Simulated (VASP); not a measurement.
# Na4Li12B in VASP: a series of runs

Runs on Na4Li12B. Level: PBE. Tasks: single point.

All numbers are computed with VASP 6.6.1; they aren't measurements. Logs are shortened: lines on timing, memory, paths and dates and some standing lists are left out, and cuts for length are marked.

## (1) The cell of the first run

The cell holds a slab with vacuum, 17 atoms: a = 6.550 Å, b = 10.386 Å, c = 17.406 Å, α = 90.00°, β = 90.00°, γ = 108.38°.

## (2) Single point, PBE

The input, INCAR:

```
SYSTEM = Na4Li12B
ALGO = Normal
EDIFF = 1E-6
ENCUT = 520
GGA = PE
ISIF = 2
ISMEAR = -1
LASPH = .TRUE.
LCHARG = .FALSE.
LREAL = Auto
LWAVE = .FALSE.
NBANDS = 48
NELM = 60
PREC = Accurate
SIGMA = 0.05
```

The input, KPOINTS:

```
k-points
0
G
  2 1 1
  0 0 0
```

The input, POSCAR:

```
Na4Li12B
1.0
    6.5501640000      0.0000000000      0.0000000000
   -3.2750820000      9.8563510000      0.0000000000
    0.0000000000      0.0000000000     17.4057370000
Na Li B
4 12 1
Direct
    0.0000000000      0.0000000000      0.0574523000
    0.2859684263      0.6057635762      0.0724639632
    0.6146591663      0.1422466643      0.2409285732
    0.8243468309      0.6302548020      0.3221887180
    0.6813884789      0.7998831323      0.1959178093
    0.2131021458      0.7729882729      0.2057202972
    0.5000000000      0.0000000000      0.0574523000
    0.3888014000      0.2776027000      0.1018198000
    0.8888014000      0.2776027000      0.1018198000
    0.7122746823      0.5432718702      0.1518402789
    0.2364405898      0.9337498159      0.3545473333
    0.7446712792      0.9303954442      0.3528033998
    0.0702452725      0.0864504050      0.2264092188
    1.0729639141      0.4555467101      0.2252393359
    0.4174828189      0.3905941618      0.2677658607
    0.3557460298      0.6588351113      0.3321087120
    0.4212150674      0.5946196557      0.2174664093
```

Potentials or basis: VASP PAW PBE potentials, release 64 (Na_pv, Li_sv, B).

Run with:

```sh
$ cat potpaw_PBE.64/Na_pv/POTCAR potpaw_PBE.64/Li_sv/POTCAR potpaw_PBE.64/B/POTCAR > POTCAR
$ mpirun -np 1 vasp_std > vasp.out
```

OUTCAR:

```text
SYSTEM = Na4Li12B
   EDIFF = 1E-6
   ENCUT = 520
   GGA = PE
   ISIF = 2
   ISMEAR = -1
   LASPH = .TRUE.
   LREAL = Auto
   NELM = 60
   PREC = Accurate

 ion  position               nearest neighbor table
   1  0.000  0.000  0.057-
   2  0.286  0.606  0.072-
   3  0.615  0.142  0.241-
   4  0.824  0.630  0.322-
   5  0.681  0.800  0.196-  17 2.30
   6  0.213  0.773  0.206-
   7  0.500  0.000  0.057-
   8  0.389  0.278  0.102-
   9  0.889  0.278  0.102-
  10  0.712  0.543  0.152-
  11  0.236  0.934  0.355-
  12  0.745  0.930  0.353-
  13  0.070  0.086  0.226-
  14  0.073  0.456  0.225-  17 2.29
  15  0.417  0.391  0.268-  17 2.29
  16  0.356  0.659  0.332-  17 2.19
  17  0.421  0.595  0.217-  16 2.19  15 2.29  14 2.29   5 2.30

  LATTYP: Found a base centered orthorhombic cell.
 ALAT       =     6.5501640000
 B/A-ratio  =     3.0094974721
 C/A-ratio  =     2.6572978936

  Lattice vectors:

 A1 = (   3.2750820000,  -9.8563510000,   0.0000000000)
 A2 = (   3.2750820000,   9.8563510000,   0.0000000000)
 A3 = (   0.0000000000,   0.0000000000,  17.4057370000)

Analysis of symmetry for initial positions (statically):
=====================================================================
 Subroutine PRICEL returns:
 Original cell was already a primitive cell.

 Routine SETGRP: Setting up the symmetry group for a
 base centered orthorhombic supercell.

 Subroutine GETGRP returns: Found  1 space group operations
 (whereof  1 operations were pure point group operations)
 out of a pool of  8 trial point group operations.

The static configuration has the point symmetry C_1 .

Analysis of symmetry for dynamics (positions and initial velocities):
=====================================================================
 Subroutine PRICEL returns:
 Original cell was already a primitive cell.

 Routine SETGRP: Setting up the symmetry group for a
 base centered orthorhombic supercell.

 Subroutine GETGRP returns: Found  1 space group operations
 (whereof  1 operations were pure point group operations)
 out of a pool of  8 trial point group operations.

The dynamic configuration has the point symmetry C_1 .

 Subroutine INISYM returns: Found  1 space group operations
 (whereof  1 operations are pure point group operations),
 and found     1 'primitive' translations

----------------------------------------------------------------------------------------

                                     Primitive cell

  volume of cell :    1123.7268

  direct lattice vectors                    reciprocal lattice vectors
     6.550164000  0.000000000  0.000000000     0.152667933  0.050728713  0.000000000
    -3.275082000  9.856351000  0.000000000     0.000000000  0.101457426  0.000000000
     0.000000000  0.000000000 17.405737000     0.000000000  0.000000000  0.057452322

  length of vectors
     6.550164000 10.386232096 17.405737000     0.160875418  0.101457426  0.057452322

  position of ions in fractional coordinates (direct lattice)
     0.000000000  0.000000000  0.057452300
     0.285968426  0.605763576  0.072463963
     0.614659166  0.142246664  0.240928573
     0.824346831  0.630254802  0.322188718
     0.681388479  0.799883132  0.195917809
     0.213102146  0.772988273  0.205720297
[... 9 lines left out ...]
     0.355746030  0.658835111  0.332108712
     0.421215067  0.594619656  0.217466409

  ion indices of the primitive-cell ions
   primitive index   ion index
                 1           1
                 2           2
                 3           3
                 4           4
                 5           5
                 6           6
[... 9 lines left out ...]
                16          16
                17          17

----------------------------------------------------------------------------------------

 KPOINTS: k-points

Automatic generation of k-mesh.
 Grid dimensions read from file:
 generate k-points for:    2    1    1

 Generating k-lattice:

  Cartesian coordinates                     Fractional coordinates (reciprocal lattice)
     0.076333967  0.025364356  0.000000000     0.500000000  0.000000000  0.000000000
     0.000000000  0.101457426  0.000000000     0.000000000  1.000000000  0.000000000
     0.000000000  0.000000000  0.057452322     0.000000000  0.000000000  1.000000000

  Length of vectors
     0.080437709  0.101457426  0.057452322

  Shift w.r.t. Gamma in fractional coordinates (k-lattice)
     0.000000000  0.000000000  0.000000000

 -----------------------------------------------------------------------------
|                                                                             |
|           W    W    AA    RRRRR   N    N  II  N    N   GGGG   !!!           |
|           W    W   A  A   R    R  NN   N  II  NN   N  G    G  !!!           |
|           W    W  A    A  R    R  N N  N  II  N N  N  G       !!!           |
|           W WW W  AAAAAA  RRRRR   N  N N  II  N  N N  G  GGG   !            |
|           WW  WW  A    A  R   R   N   NN  II  N   NN  G    G                |
|           W    W  A    A  R    R  N    N  II  N    N   GGGG   !!!           |
|                                                                             |
|     Your reciprocal lattice and k-lattice belong to different lattice       |
|     classes:                                                                |
|                                                                             |
|        The reciprocal lattice is base centered orthorhombic,                |
|        whereas your k-lattice is simple monoclinic.                         |
|                                                                             |
|     Results are often still useful ...                                      |
|                                                                             |
 -----------------------------------------------------------------------------

 WARNING: IBZKPT: internal override: KBLOWUP is changed to .FALSE.
      ... skipping the blow-up phase ...

 Subroutine IBZKPT returns following result:
 ===========================================

 Found      2 irreducible k-points:

 Following reciprocal coordinates:
            Coordinates               Weight
  0.000000  0.000000  0.000000      1.000000
  0.500000  0.000000  0.000000      1.000000
   k-points           NKPTS =      2   k-points in BZ     NKDIM =      2   number of bands    NBANDS=     48
   number of dos      NEDOS =    301   number of ions     NIONS =     17
   total plane-waves  NPLWV = 560000
   dimension x,y,z NGX =    50 NGY =   80 NGZ =  140
   dimension x,y,z NGXF=   100 NGYF=  160 NGZF=  280
   ions per type =               4  12   1
   NGX,Y,Z   is equivalent  to a cutoff of  12.69, 12.81, 13.37 a.u.
   NGXF,Y,Z  is equivalent  to a cutoff of  25.38, 25.61, 26.74 a.u.
 SYSTEM =  Na4Li12B
   PREC   = accura    normal or accurate (medium, high low for compatibility)
   ISTART =      0    job   : 0-new  1-cont  2-samecut
   ICHARG =      2    charge: 1-file 2-atom 10-const
   ISPIN  =      1    spin polarized calculation?
   LNONCOLLINEAR =      F non collinear calculations
   LSORBIT =      F    spin-orbit coupling
   LASPH  =      T    aspherical Exc in radial PAW
   ENCUT  =  520.0 eV  38.22 Ry    6.18 a.u.  12.18 19.31 32.36*2*pi/ulx,y,z
   NELM   =     60;   NELMIN=  2; NELMDL= -5     # of ELM steps
   EDIFF  = 0.1E-05   stopping-criterion for ELM
   LREAL  =      T    real-space projection
   EDIFFG = 0.1E-04   stopping-criterion for IOM
   NSW    =      0    number of steps for IOM
   IBRION =     -1    ionic relax: 0-MD 1-quasi-New 2-CG
   NFREE  =      0    steps in history (QN), initial steepest desc. (CG)
   ISIF   =      2    stress and relaxation
   ISYM   =      2    0-nonsym 1-usesym 2-fastsym
   POTIM  = 0.5000    time-step for ionic-motion
   TEBEG  =    0.0;   TEEND  =   0.0 temperature during run
   PSTRESS=    0.0 pullay stress
   NELECT =      67.0000    total number of electrons
   NUPDOWN=      -1.0000    fix difference up-down
   EMIN   =  10.00;   EMAX   =-10.00  energy-range for DOS
   EFERMI =   0.00;   METHOD = LEGACY
   ISMEAR =    -1;   SIGMA  =   0.05  broadening in eV -4-tet -1-fermi 0-gaus
   EFERMI_NEDOS =   21; number of points for ismear=-14 and -15
   IALGO  =     38    algorithm
   IMIX   =      4    mixing-type and parameters
     AMIX     =   0.40;   BMIX     =  1.00
     AMIX_MAG =   1.60;   BMIX_MAG =  1.00
  volume/ion in A,a.u.               =      66.10       446.08
  Fermi-wavevector in a.u.,A,eV,Ry     =   0.639557  1.208588  5.565241  0.409034
  Thomas-Fermi vector in A             =   1.705272
   LORBIT       =      0    0 simple, 1 ext, 2 COOP (PROOUT), +10 PAW based schemes
   GGA     = PE    functional components
   LHFCALC =     F    Hartree Fock is set to
   AEXX    =    0.0000 exact exchange contribution
   IVDW    =     0    specifies the selected vdW correction
   LEPSILON=     F    determine dielectric tensor
   LRPA    =     F    only Hartree local field effects (RPA)
 non-spin polarized calculation
  energy-cutoff  :      520.00
  volume of cell :     1123.73
 maximum number of plane-waves:     30286
 NGX is ok and might be reduce to    50
   NGX = 25   NGY = 39   NGZ = 65

 number of electron      67.0000007 magnetization

 Free energy of the ion-electron system (eV)
  ---------------------------------------------------
  ext. energy  EPLUGINS =         0.00000000
  ---------------------------------------------------
  free energy    TOTEN  =       -29.46508210 eV

  energy without entropy =      -29.41110872  energy(sigma->0) =      -29.43809541

 E-fermi :  -1.5753     XC(G=0):  -3.4561

 val. band max:       -1.6598533808   @ k =   0.5000   0.0000   0.0000
 cond. band min:      -1.4870464929   @ k =   0.0000   0.0000   0.0000
 fundamental gap:      0.1728068879
 Fermi energy:        -1.5753135176

 k-point     1 :       0.0000    0.0000    0.0000
  band No.  band energies     occupation
      1     -49.3537      2.00000
      2     -49.1385      2.00000
      3     -49.1277      2.00000
      4     -48.8643      2.00000
      5     -48.8187      2.00000
      6     -48.8176      2.00000
[... 37 lines left out ...]
     44       0.4843      0.00000
     45       0.6867      0.00000

 k-point     2 :       0.5000    0.0000    0.0000
  band No.  band energies     occupation
      1     -49.3537      2.00000
      2     -49.1384      2.00000
      3     -49.1279      2.00000
      4     -48.8643      2.00000
      5     -48.8187      2.00000
      6     -48.8176      2.00000
[... 37 lines left out ...]
     44       0.4061      0.00000
     45       0.5516      0.00000
 [bands above 45 left out]

------------------------ aborting loop because EDIFF is reached ----------------------------------------

  FORCE on cell =-STRESS in cart. coord.  units (eV):
  Direction    XX          YY          ZZ          XY          YZ          ZX
  --------------------------------------------------------------------------------------
  -------------------------------------------------------------------------------------
  Total       -3.6103186     -3.1715847     -0.2800668      0.2299865      0.3100943      0.0432747
  in kB       -5.1474882     -4.5219540     -0.3993112      0.3279081      0.4421235      0.0616998
  external PRESSURE =      -3.3562511 kB  Pullay stress =       0.0000000 kB

 VOLUME and BASIS-vectors are now :
 -----------------------------------------------------------------------------
  energy-cutoff  :      520.00
  volume of cell :     1123.73
      direct lattice vectors                 reciprocal lattice vectors
     6.550164000  0.000000000  0.000000000     0.152667933  0.050728713  0.000000000
    -3.275082000  9.856351000  0.000000000     0.000000000  0.101457426  0.000000000
     0.000000000  0.000000000 17.405737000     0.000000000  0.000000000  0.057452322

 POSITION                                       TOTAL-FORCE (eV/Angst)
 -----------------------------------------------------------------------------------
      0.00000      0.00000      1.00000         0.020037     -0.281164     -0.129100
     -0.11079      5.97062      1.26129         0.007128     -0.040191     -0.004254
      3.56025      1.40203      4.19354         0.024871      0.028121      0.032819
      3.33547      6.21201      5.60793        -0.000021     -0.008880      0.002855
      1.84352      7.88393      3.41009         0.005217      0.043094      0.016206
     -1.13575      7.61884      3.58071         0.034344     -0.045523     -0.002500
[... 9 lines left out ...]
      0.17246      6.49371      5.78060         0.000112      0.015851      0.033045
      0.81160      5.86078      3.78516         0.002315     -0.005676      0.008957
 -----------------------------------------------------------------------------------
    total drift:                               -0.005207      0.012085      0.000620

  FREE ENERGIE OF THE ION-ELECTRON SYSTEM (eV)
  ---------------------------------------------------
  free  energy   TOTEN  =       -29.4650821011 eV

  energy  without entropy=      -29.4111087248  energy(sigma->0) =      -29.43809541
```

It took 5.4 min on 1 thread of Intel Xeon Platinum 8488C (Sapphire Rapids), shared host; peak memory 1.1 GiB.

Results:

| Item | Value |
| --- | --- |
| Free energy | -29.4651 eV |
| Largest force | 0.310 eV/Å |
| Band gap on the k mesh | zero (an odd number of electrons rules out a gap without spin polarisation) |

Forces on the atoms (eV/Å):
```
Na   0.020 -0.281 -0.129
Na   0.007 -0.040 -0.004
Na   0.025  0.028  0.033
Na   0.000 -0.009  0.003
Li   0.005  0.043  0.016
Li   0.034 -0.046 -0.003
Li  -0.016  0.051  0.187
Li   0.031  0.169  0.060
Li  -0.057  0.037 -0.107
Li  -0.021  0.021  0.006
Li  -0.004 -0.009 -0.017
Li  -0.005 -0.013  0.002
Li   0.019 -0.007 -0.007
Li  -0.070  0.009 -0.026
Li   0.030  0.038 -0.055
Li   0.000  0.016  0.033
B    0.002 -0.006  0.009
```

Caveat: the k points lie up to 0.64 Å⁻¹ apart, too coarse for converged energies and pressures of a metal; the cutoff is under 1.25 times the usual one of these potentials, so pressure, stress and relaxed cells hold a basis-set (Pulay) error; there is no dipole correction, which matters where the two faces differ.

(Continued in part 2 of 2.)

The gap in the log of VASP goes by the Fermi energy; the results here count the filled bands.